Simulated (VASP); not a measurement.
Wanted: the native input for a VASP 6.6.1 run.

```yaml
Task: relaxation of cell and atoms
Functional: PBE
Dispersion: D3(BJ)
Potentials_or_basis: VASP PAW PBE potentials, release 64 (La, Bi_d)
Cutoff: 600 eV
k_mesh: 10 × 10 × 10
Occupations: methfessel-paxton, width 0.1 eV
Spin: no spin polarisation
Further_INCAR_settings: ALGO = Normal; EDIFF = 1e-06; IBRION = 2; EDIFFG = -0.01; NSW = 90; ISIF = 3
```

The structure of LaBi lies in POSCAR:

```
LaBi
1.0
    0.0000000000      3.2825000000      3.2825000000
    3.2825000000      0.0000000000      3.2825000000
    3.2825000000      3.2825000000      0.0000000000
La Bi
1 1
Direct
    0.0000000000      0.0000000000      0.0000000000
    0.5000000000      0.5000000000      0.5000000000
```

The input as run:

INCAR

```
  PREC = Accurate
  ENCUT = 600
  EDIFF = 1E-6
  ISMEAR = 1
  SIGMA = 0.1
  LREAL = F
  LASPH = T
  NELM = 80
  ALGO = Normal
  ISIF = 3
  LWAVE = F
  LCHARG = F
  GGA = PE
  IVDW = 12
  IBRION = 2
  NSW = 90
  EDIFFG = -0.01
```

KPOINTS

```
Automatic mesh
0
Gamma
  10 10 10
```

Potentials or basis: VASP PAW PBE potentials, release 64 (La, Bi_d).

Command:

```console
$ cat potpaw_PBE.64/La/POTCAR potpaw_PBE.64/Bi_d/POTCAR > POTCAR
$ mpirun -np 1 vasp_std > vasp.out
```

It gave:

| Property | Result |
| --- | --- |
| Relaxed volume | 35.49 Å³/atom |
| Relaxed cell | a = 4.647 Å, b = 4.647 Å, c = 4.647 Å, α = 60.00°, β = 60.00°, γ = 60.00° |
| Space group after relaxing (to 0.05 Å) | Fm-3m (No. 225) |
| Energy gained by relaxing | 0.0 meV/atom |
| Ionic steps | 2 |
| Pressure after relaxing | 0.0 GPa |
| Band gap on the k mesh | none (metal or under the smearing width) |
| Dispersion energy per atom | -0.439 eV |

Caveat: spin-orbit coupling is left out, which moves the levels of the heavy elements; pairwise dispersion overbinds metals, which lowers pressure and volume.

Wall time 64 s on 1 thread of Intel(R) Xeon(R) Platinum 8559C (Emerald Rapids), on a shared host, peak memory 0.31 GiB.
